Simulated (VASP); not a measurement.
**A VASP study of Ge (AM05): structure first, properties next**

Aim: relax Ge with AM05, compute its properties on that cell and hold them against experiment. The steps: full relaxation (AM05), single point with fields (AM05), bands along the symmetry lines (AM05), density of states (AM05), vibrations at Γ (AM05) and independent-particle dielectric function (AM05). Left out of this account: at least 1 further run (dielectric: a response that the mesh can't converge at so small a gap). The start is a cell from a database of measured crystal structures.

Main program and level: VASP 6.6.1; AM05; plane waves and PAW (Ge_d).

Experimental background.

“Dramatic Changes in Thermoelectric Power of Germanium under Pressure: Printing n–p Junctions by Applied Stress” (2017, pmc:5349603) reports for Ge, simple tetragonal st12 (Ge-III), by X-ray diffraction, Rietveld refinement (polycrystal recovered from high pressure): lattice constant a 5.927 ± 0.002 Å [metastable phase recovered from high pressure, slightly textured polycrystal]; lattice constant c 6.969 ± 0.006 Å [metastable phase recovered from high pressure, slightly textured polycrystal].

For Ge, ST12 tetragonal (Ge-III) (powder ground from phase-pure bulk sample), “Properties of the exotic metastable ST12 germanium allotrope” (2017, pmc:5216117) gives, by diffuse reflectance, Kubelka-Munk Tauc analysis: band gap (fundamental indirect gap from Tauc plot) 0.59 ± 0.02 eV [Tauc extrapolation of powder diffuse reflectance; uncertainty is sample-to-sample …].

The starting crystal is not the ambient structure of Ge (diamond type); it is a model or a phase of other conditions.

### 1. The starting structure

Before any relaxation, the start is as follows. It takes space group P4_32_12 (No. 96, tetragonal). The conventional cell has a = 5.930 Å, b = 5.930 Å, c = 6.980 Å, α = 90.00°, β = 90.00°, γ = 90.00°. Nearest to Ge lie 4 Ge at 2.44 to 2.55 Å. Nearest to Ge lie 4 Ge at 2.44 to 2.55 Å.

As a file:

```xyz
12
Lattice="5.9300 0.0000 0.0000 0.0000 5.9300 0.0000 0.0000 0.0000 6.9800" Properties=species:S:1:pos:R:3 pbc="T T T"
Ge    0.4447    0.4447    0.0000
Ge    2.5202    3.4097    5.2350
Ge    5.4852    5.4852    3.4900
Ge    3.4097    2.5202    1.7450
Ge    0.9885    2.2237    1.7450
Ge    0.7412    3.9535    0.0000
Ge    4.9415    3.7062    5.2350
Ge    5.1887    1.9765    3.4900
Ge    3.9535    0.7412    0.0000
Ge    3.7062    4.9415    1.7450
Ge    1.9765    5.1887    3.4900
Ge    2.2237    0.9885    5.2350
```

### 2. Full relaxation (AM05)

Properties are meant for the cell that this level of theory prefers, so cell and atoms are relaxed first (ISIF = 3) until forces and stress are small; EDIFFG sets the threshold. AM05 is built from the electron gas and the surface model, and does well on lattice constants.

INCAR reads:

```
SYSTEM = Ge
PREC = Accurate
ENCUT = 410
EDIFF = 1E-06
NELM = 100
ISMEAR = 0
SIGMA = 0.05
LREAL = .FALSE.
ALGO = Normal
GGA = AM
NBANDS = 104
LORBIT = 11
LWAVE = .FALSE.
LCHARG = .FALSE.
KPAR = 8
IBRION = 2
NSW = 60
ISIF = 3
EDIFFG = -0.01
```

POSCAR reads:

```
Ge
1.0
    5.9300000000      0.0000000000      0.0000000000
    0.0000000000      5.9300000000      0.0000000000
    0.0000000000      0.0000000000      6.9800000000
Ge
12
Direct
    0.0750000000      0.0750000000      0.0000000000
    0.4250000000      0.5750000000      0.7500000000
    0.9250000000      0.9250000000      0.5000000000
    0.5750000000      0.4250000000      0.2500000000
    0.1667000000      0.3750000000      0.2500000000
    0.1250000000      0.6667000000      0.0000000000
    0.8333000000      0.6250000000      0.7500000000
    0.8750000000      0.3333000000      0.5000000000
    0.6667000000      0.1250000000      0.0000000000
    0.6250000000      0.8333000000      0.2500000000
    0.3333000000      0.8750000000      0.5000000000
    0.3750000000      0.1667000000      0.7500000000
```

KPOINTS reads:

```
Automatic mesh
0
Gamma
4 4 4
0 0 0
```

The projector-augmented-wave data sets are Ge_d (PBE family, release 64).

Started as:

```sh
$ mpirun -np 8 vasp_std
```

Output:

```text
[banner, memory and clock lines left out]
running    8 mpi-ranks, on    1 nodes
 distrk:  each k-point on    1 cores,    8 groups
 distr:  one band on    1 cores,    1 groups

 POSCAR found type information on POSCAR Ge
 POSCAR found :  1 types and      12 ions
|                                                                             |
|           W    W    AA    RRRRR   N    N  II  N    N   GGGG   !!!           |
|           W    W   A  A   R    R  NN   N  II  NN   N  G    G  !!!           |
|           W    W  A    A  R    R  N N  N  II  N N  N  G       !!!           |
|           W WW W  AAAAAA  RRRRR   N  N N  II  N  N N  G  GGG   !            |
|           WW  WW  A    A  R   R   N   NN  II  N   NN  G    G                |
|           W    W  A    A  R    R  N    N  II  N    N   GGGG   !!!           |
|                                                                             |
|     For optimal performance we recommend to set                             |
|       NCORE = 2 up to number-of-cores-per-socket                            |
|     NCORE specifies how many cores store one orbital (NPAR=cpu/NCORE).      |
|     This setting can greatly improve the performance of VASP for DFT.       |
|     The default, NCORE=1 might be grossly inefficient on modern             |
|     multi-core architectures or massively parallel machines. Do your        |
|     Unfortunately you need to use the default for GW and RPA                |
|     calculations (for HF NCORE is supported but not extensively tested      |
|     yet).                                                                   |
|                                                                             |

|                                                                             |
|               ----> ADVICE to this user running VASP <----                  |
|                                                                             |
|     You enforced a specific xc type in the INCAR file but a different       |
|     [... a line on the potential file left out ...]
|     I HOPE YOU KNOW WHAT YOU ARE DOING!                                     |
|                                                                             |

 LDA part: xc-table for (Slater+PW92), standard interpolation
 POSCAR, INCAR and KPOINTS ok, starting setup
 FFT: planning ... GRIDC
 FFT: planning ... GRID_SOFT
 FFT: planning ... GRID
 WAVECAR not read
 entering main loop
       N       E                     dE             d eps       ncg     rms          rms(c)
DAV:   1     0.212711256569E+04    0.21271E+04   -0.60431E+04  4400   0.408E+03
DAV:   2     0.388972362812E+03   -0.17381E+04   -0.16742E+04  3744   0.105E+03
DAV:   3    -0.931712567959E+01   -0.39829E+03   -0.38246E+03  3816   0.257E+02
DAV:   4    -0.534357699527E+02   -0.44119E+02   -0.42851E+02  4272   0.918E+01
DAV:   5    -0.552655576662E+02   -0.18298E+01   -0.18149E+01  4224   0.215E+01    0.754E+00
DAV:   6    -0.549124243723E+02    0.35313E+00   -0.59336E-01  4352   0.433E+00    0.416E+00
DAV:   7    -0.547353824008E+02    0.17704E+00   -0.32766E-01  4112   0.444E+00    0.454E-01
DAV:   8    -0.547411209279E+02   -0.57385E-02   -0.10691E-01  4208   0.548E+00    0.249E-01
DAV:   9    -0.547420090576E+02   -0.88813E-03   -0.16051E-02  4792   0.231E+00    0.152E-01
DAV:  10    -0.547426977060E+02   -0.68865E-03   -0.62950E-03  4032   0.889E-01    0.676E-02
DAV:  11    -0.547427256325E+02   -0.27926E-04   -0.10951E-03  4320   0.977E-01    0.205E-02
DAV:  12    -0.547427619872E+02   -0.36355E-04   -0.33476E-04  4800   0.119E-01    0.100E-02
DAV:  13    -0.547427643865E+02   -0.23993E-05   -0.36604E-05  4328   0.151E-01    0.339E-03
DAV:  14    -0.547427642980E+02    0.88570E-07   -0.23270E-06  2600   0.492E-02
   1 F= -.54742764E+02 E0= -.54742764E+02  d E =-.547428E+02
 curvature:   0.00 expect dE= 0.000E+00 dE for cont linesearch  0.000E+00
 trial: gam= 0.00000 g(F)=  0.245E+00 g(S)=  0.494E-02 ort = 0.000E+00 (trialstep = 0.100E+01)
 search vector abs. value=  0.250E+00
 bond charge predicted
       N       E                     dE             d eps       ncg     rms          rms(c)
DAV:   1    -0.548174666932E+02   -0.74702E-01   -0.54164E+01  4304   0.285E+01    0.122E+00
DAV:   2    -0.549027947788E+02   -0.85328E-01   -0.11064E+00  5048   0.822E+00    0.811E-01
DAV:   3    -0.548894907318E+02    0.13304E-01   -0.72856E-02  4688   0.773E+00    0.292E-01
DAV:   4    -0.548885817189E+02    0.90901E-03   -0.18836E-02  4808   0.266E+00    0.918E-02
DAV:   5    -0.548896580642E+02   -0.10763E-02   -0.13073E-02  3976   0.784E-01    0.673E-02
DAV:   6    -0.548896494409E+02    0.86233E-05   -0.10446E-03  4648   0.210E-01    0.392E-02
DAV:   7    -0.548896226187E+02    0.26822E-04   -0.66405E-05  4720   0.633E-01    0.130E-02
DAV:   8    -0.548896230459E+02   -0.42721E-06   -0.31937E-05  4224   0.193E-01    0.508E-03
DAV:   9    -0.548896258998E+02   -0.28539E-05   -0.32323E-05  4928   0.668E-02    0.257E-03
DAV:  10    -0.548896262506E+02   -0.35078E-06   -0.45326E-06  3328   0.146E-02
   2 F= -.54889626E+02 E0= -.54889626E+02  d E =-.146862E+00
[... from here on, the cycles between the ionic steps are left out ...]
   3 F= -.54894129E+02 E0= -.54894129E+02  d E =-.151365E+00
   4 F= -.54930150E+02 E0= -.54930150E+02  d E =-.360208E-01
   5 F= -.54939131E+02 E0= -.54939131E+02  d E =-.450016E-01
   6 F= -.54941315E+02 E0= -.54941315E+02  d E =-.218440E-02
   7 F= -.54945183E+02 E0= -.54945183E+02  d E =-.605205E-02
   8 F= -.54945594E+02 E0= -.54945594E+02  d E =-.646321E-02
   9 F= -.54946640E+02 E0= -.54946640E+02  d E =-.104569E-02
  10 F= -.54949331E+02 E0= -.54949331E+02  d E =-.373710E-02
  11 F= -.54952547E+02 E0= -.54952547E+02  d E =-.695313E-02
  12 F= -.54949911E+02 E0= -.54949911E+02  d E =-.431702E-02
  13 F= -.54953027E+02 E0= -.54953027E+02  d E =-.743330E-02
  14 F= -.54953053E+02 E0= -.54953053E+02  d E =-.745914E-02
  15 F= -.54953056E+02 E0= -.54953056E+02  d E =-.746233E-02
  16 F= -.54953403E+02 E0= -.54953403E+02  d E =-.346088E-03
  17 F= -.54953421E+02 E0= -.54953421E+02  d E =-.365015E-03
  18 F= -.54953415E+02 E0= -.54953415E+02  d E =-.359009E-03
  19 F= -.54953580E+02 E0= -.54953580E+02  d E =-.164969E-03
  20 F= -.54953815E+02 E0= -.54953815E+02  d E =-.399181E-03
 curvature:  -1.83 expect dE=-0.635E-03 dE for cont linesearch -0.682E-05
 trial: gam= 0.59525 g(F)=  0.159E-04 g(S)=  0.332E-03 ort = 0.376E-04 (trialstep = 0.629E+00)
 search vector abs. value=  0.526E-03
 bond charge predicted
       N       E                     dE             d eps       ncg     rms          rms(c)
DAV:   1    -0.549568881859E+02   -0.30729E-02   -0.55391E-02  4888   0.196E+00    0.343E-01
DAV:   2    -0.549546226477E+02    0.22655E-02   -0.62203E-03  4696   0.620E-01    0.173E-01
DAV:   3    -0.549538294040E+02    0.79324E-03   -0.16328E-03  4768   0.423E-01    0.421E-02
DAV:   4    -0.549538095533E+02    0.19851E-04   -0.32780E-04  4128   0.410E-01    0.234E-02
DAV:   5    -0.549537994528E+02    0.10101E-04   -0.75887E-05  5800   0.142E-01    0.634E-03
DAV:   6    -0.549538022489E+02   -0.27962E-05   -0.27429E-05  3936   0.389E-02    0.374E-03
DAV:   7    -0.549538017003E+02    0.54868E-06   -0.15887E-06  2056   0.287E-02
  21 F= -.54953802E+02 E0= -.54953802E+02  d E =0.129076E-04
 trial-energy change:    0.000013  1 .order   -0.000129   -0.000233   -0.000024
 step:   0.7023(harm=  0.7023)  dis= 0.00051  next Energy=   -54.953945 (dE=-0.130E-03)
 reached required accuracy - stopping structural energy minimisation
```

Elapsed: 7.4 min, on 8 MPI ranks of Intel Xeon 6975P-C (Granite Rapids), shared host; peak memory 3.6 GiB.

Lines that name or quote the potential files are left out of all logs, and their timing lines are given in words.

OUTCAR, selected parts (step 2):

```text
ion  position               nearest neighbor table
   1  0.075  0.075  0.000-   6 2.44   9 2.44   5 2.55  12 2.55
   2  0.425  0.575  0.750-   7 2.44  12 2.44  11 2.55   6 2.55
   3  0.925  0.925  0.500-   8 2.44  11 2.44  10 2.55   7 2.55
   4  0.575  0.425  0.250-   5 2.44  10 2.44   9 2.55   8 2.55
   5  0.167  0.375  0.250-   4 2.44   6 2.47   8 2.47   1 2.55
   6  0.125  0.667  0.000-   1 2.44   5 2.47   7 2.47   2 2.55
   7  0.833  0.625  0.750-   2 2.44   6 2.47   8 2.47   3 2.55
   8  0.875  0.333  0.500-   3 2.44   5 2.47   7 2.47   4 2.55
   9  0.667  0.125  0.000-   1 2.44  10 2.47  12 2.47   4 2.55
  10  0.625  0.833  0.250-   4 2.44   9 2.47  11 2.47   3 2.55
  11  0.333  0.875  0.500-   3 2.44  10 2.47  12 2.47   2 2.55
  12  0.375  0.167  0.750-   2 2.44   9 2.47  11 2.47   1 2.55

  LATTYP: Found a simple tetragonal cell.
 ALAT       =     5.9300000000
 C/A-ratio  =     1.1770657673

 Subroutine GETGRP returns: Found  8 space group operations
 (whereof  2 operations were pure point group operations)

The static configuration has the point symmetry C_2 .
 The point group associated with its full space group is D_4 .

 Found     18 irreducible k-points:

   k-points           NKPTS =     18   k-points in BZ     NKDIM =     18   number of bands    NBANDS=    104

   dimension x,y,z NGX =    40 NGY =   40 NGZ =   48
   dimension x,y,z NGXF=    80 NGYF=   80 NGZF=   96

   ENCUT  =  410.0 eV  30.13 Ry    5.49 a.u.   9.79  9.79 11.52*2*pi/ulx,y,z

   NELECT =     168.0000    total number of electrons

 k-points in reciprocal lattice and weights: Automatic mesh
   0.00000000  0.00000000  0.00000000       0.016
   0.25000000  0.00000000  0.00000000       0.062
   0.50000000  0.00000000  0.00000000       0.031
   0.25000000  0.25000000  0.00000000       0.062
   0.50000000  0.25000000  0.00000000       0.062
   0.50000000  0.50000000  0.00000000       0.016
   0.00000000  0.00000000  0.25000000       0.031
   0.25000000  0.00000000  0.25000000       0.125
   0.50000000  0.00000000  0.25000000       0.062
[...]
0.50000000  0.25000000  0.50000000       0.062
   0.50000000  0.50000000  0.50000000       0.016

 average (electrostatic) potential at core
       1 -73.0586       2 -73.0586       3 -73.0586       4 -73.0586       5 -73.0901
       6 -73.0901       7 -73.0901       8 -73.0901       9 -73.0901      10 -73.0901
      11 -73.0901      12 -73.0901

 E-fermi :   5.4893

 k-point     1 :       0.0000    0.0000    0.0000
  band No.  band energies     occupation
    ...
     80       3.5314      2.00000
     81       4.2646      2.00000
     82       4.3240      2.00000
     83       4.3240      2.00000
     84       5.0646      2.00000
     85       6.7447      0.00000
     86       7.0184      0.00000
     87       7.0184      0.00000
     88       7.8776      0.00000
     89       8.6725      0.00000
    ...

 k-point     2 :       0.2500    0.0000    0.0000
  band No.  band energies     occupation
    ...
     80       3.5515      2.00000
     81       3.7078      2.00000
     82       4.1020      2.00000
     83       4.4979      2.00000
     84       4.9627      2.00000
     85       6.8458      0.00000
     86       7.4765      0.00000
     87       7.8095      0.00000
     88       8.0841      0.00000
     89       8.1122      0.00000
    ...

 k-point     3 :       0.5000    0.0000    0.0000
  band No.  band energies     occupation
    ...
     80       3.5132      2.00000
     81       4.7211      2.00000
     82       4.7211      2.00000
     83       5.2437      2.00000
     84       5.2437      2.00000
     85       6.5838      0.00000
     86       6.5838      0.00000
     87       7.6024      0.00000
     88       7.6024      0.00000
     89       7.8633      0.00000
    ...

  Total        0.0208874      0.0208874     -0.1011743      0.0000000      0.0000000      0.0000000
  in kB        0.1376084      0.1376084     -0.6665472      0.0000000      0.0000000      0.0000000
  external PRESSURE =      -0.1304434 kB  Pullay stress =       0.0000000 kB

  energy-cutoff  :      410.00
  volume of cell :      243.19
      direct lattice vectors                 reciprocal lattice vectors
     5.899782183 -0.000000000 -0.000000000     0.169497783 -0.000000000  0.000000000
    -0.000000000  5.899782183  0.000000000     0.000000000  0.169497783 -0.000000000
    -0.000000000  0.000000000  6.986795728     0.000000000 -0.000000000  0.143127127

 POSITION                                       TOTAL-FORCE (eV/Angst)
 -----------------------------------------------------------------------------------
      0.51844      0.51844     -0.00000        -0.001841     -0.001841     -0.000000
      2.43145      3.46833      5.24010         0.001841     -0.001841     -0.000000
      5.38134      5.38134      3.49340         0.001841      0.001841     -0.000000
      3.46833      2.43145      1.74670        -0.001841      0.001841     -0.000000
      1.00363      2.17756      1.77386         0.003598      0.000687      0.008344
      0.77233      3.95353      0.02717        -0.000687      0.003598      0.008344
      4.89615      3.72222      5.26726        -0.003598     -0.000687      0.008344
      5.12745      1.94626      3.52056         0.000687     -0.003598      0.008344
      3.95353      0.77233      6.95963         0.003598     -0.000687     -0.008344
      3.72222      4.89615      1.71953        -0.000687     -0.003598     -0.008344
      1.94626      5.12745      3.46623        -0.003598      0.000687     -0.008344
      2.17756      1.00363      5.21293         0.000687      0.003598     -0.008344
 -----------------------------------------------------------------------------------
    total drift:                               -0.000002      0.000002      0.000000

  FREE ENERGIE OF THE ION-ELECTRON SYSTEM (eV)
  ---------------------------------------------------
  free  energy   TOTEN  =       -54.9538017003 eV

  energy  without entropy=      -54.9538017003  energy(sigma->0) =      -54.95380170

 reached required accuracy - stopping structural energy minimisation

 total charge
# of ion       s       p       d       tot
------------------------------------------
    1        1.150   1.198  10.030  12.378
    2        1.150   1.198  10.030  12.378
    3        1.150   1.198  10.030  12.378
    4        1.150   1.198  10.030  12.378
    5        1.158   1.179  10.027  12.364
    6        1.158   1.179  10.027  12.364
    7        1.158   1.179  10.027  12.364
    8        1.158   1.179  10.027  12.364
    9        1.158   1.179  10.027  12.364
   10        1.158   1.179  10.027  12.364
   11        1.158   1.179  10.027  12.364
   12        1.158   1.179  10.027  12.364
--------------------------------------------------
tot         13.860  14.226 120.335 148.421

[... 3 further parts left out ...]
```

The gap is read on the k-mesh alone, so it is an upper bound where the band edges lie off the mesh, and a coarse mesh can show a gap where there is none. The PAW data sets were made with PBE, which is usual practice but a small mismatch for other functionals. The run keeps the 8 symmetry operations of its start, so it cannot find a distortion of lower symmetry.

Relaxation path:

```csv
step,energy less that of the first step (eV),largest force (eV/Å),pressure (GPa),volume (Å³)
1,0.0000,0.9227,-0.16,245.45
2,-0.1469,0.2226,0.09,244.74
3,-0.1514,0.2331,0.10,244.59
4,-0.1874,0.1217,0.06,244.89
5,-0.1964,0.0673,0.02,245.13
6,-0.1986,0.0501,-0.04,245.24
7,-0.2024,0.0814,-0.36,245.60
8,-0.2028,0.0990,-0.39,245.74
9,-0.2039,0.0940,-0.39,245.54
10,-0.2066,0.0777,-0.29,244.95
11,-0.2098,0.0447,-0.14,243.75
12,-0.2071,0.0269,0.44,241.37
13,-0.2103,0.0200,0.21,242.87
14,-0.2103,0.0264,0.10,243.09
15,-0.2103,0.0240,0.19,243.04
16,-0.2106,0.0225,-0.02,243.46
17,-0.2107,0.0228,0.01,243.54
18,-0.2107,0.0232,-0.06,243.70
19,-0.2108,0.0192,-0.12,243.66
20,-0.2111,0.0056,-0.11,243.52
21,-0.2110,0.0091,-0.01,243.19
```

```csv
"conventional cell, symmetrised",before,after,change
a (Å),5.930,5.900,-0.5 %
b (Å),5.930,5.900,-0.5 %
c (Å),6.980,6.987,+0.1 %
volume (Å³/atom),20.45,20.27,-0.9 %
```

The atoms that moved most (Å, as changes of fractional coordinates times the final cell):

```
atom      dx      dy      dz  length
 Ge3  -0.076  -0.076   0.000   0.107
 Ge2  -0.076   0.076   0.000   0.107
 Ge4   0.076  -0.076   0.000   0.107
 Ge1   0.076   0.076   0.000   0.107
 Ge9   0.020   0.035  -0.027   0.049
Ge12  -0.035   0.020  -0.027   0.049
 Ge7  -0.020   0.035   0.027   0.049
 Ge6   0.035   0.020   0.027   0.049
```

Final coordinates:

```xyz
12
Lattice="5.8998 0.0000 0.0000 0.0000 5.8998 0.0000 0.0000 0.0000 6.9868" Properties=species:S:1:pos:R:3 pbc="T T T"
Ge    0.5184    0.5184    0.0000
Ge    2.4315    3.4683    5.2401
Ge    5.3813    5.3813    3.4934
Ge    3.4683    2.4315    1.7467
Ge    1.0036    2.1776    1.7739
Ge    0.7723    3.9535    0.0272
Ge    4.8961    3.7222    5.2673
Ge    5.1274    1.9463    3.5206
Ge    3.9535    0.7723   -0.0272
Ge    3.7222    4.8961    1.7195
Ge    1.9463    5.1274    3.4662
Ge    2.1776    1.0036    5.2129
```

Numbers from this step:

| Property | Result |
| --- | --- |
| electrons | 168 |
| bands | 104 |
| irreducible k-points | 18 |
| symmetry operations | 8 |
| free energy (TOTEN) | -54.9538 eV |
| Fermi energy | 5.489 eV |
| pressure | -0.01304 GPa |
| metallic, judged on the points sampled | no |
| valence top at k | 0.5, 0, 0 |
| conduction bottom at k | 0, 0, 0.5 |
| least direct gap at k | 0.25, 0.25, 0 |
| SCF cycles over all ionic steps | 172 |
| gap on the k-mesh | 0.8777 eV |
| least direct gap on the k-mesh | 1.274 eV |

It ends with a largest force of 0.009 eV/Å and a pressure of -0.01 GPa. The volume lies -0.9 % from that of the database's start, part of which can be the thermal and zero-point expansion of its experiment.

[end of part 1 of 5]

[Lines on the potential files, build, host, timing and source positions are cut from VASP's logs without a mark.]

[Logs are printed without paths, hosts, clocks, repeated set-up lines and the standing remarks that a program may print on its own settings, such as how far it seeks lower states.]

[Hosts, paths, dates, database ids (printed as entryN), source tags and the programs' standing remarks are cut or masked in the printed files.]

[A measured line is paired with the nearest computed mode of its activity, which favours agreement.]

[In band tables of VASP the shares of atoms and orbitals are scaled to a sum of 1 inside the atoms' spheres.]
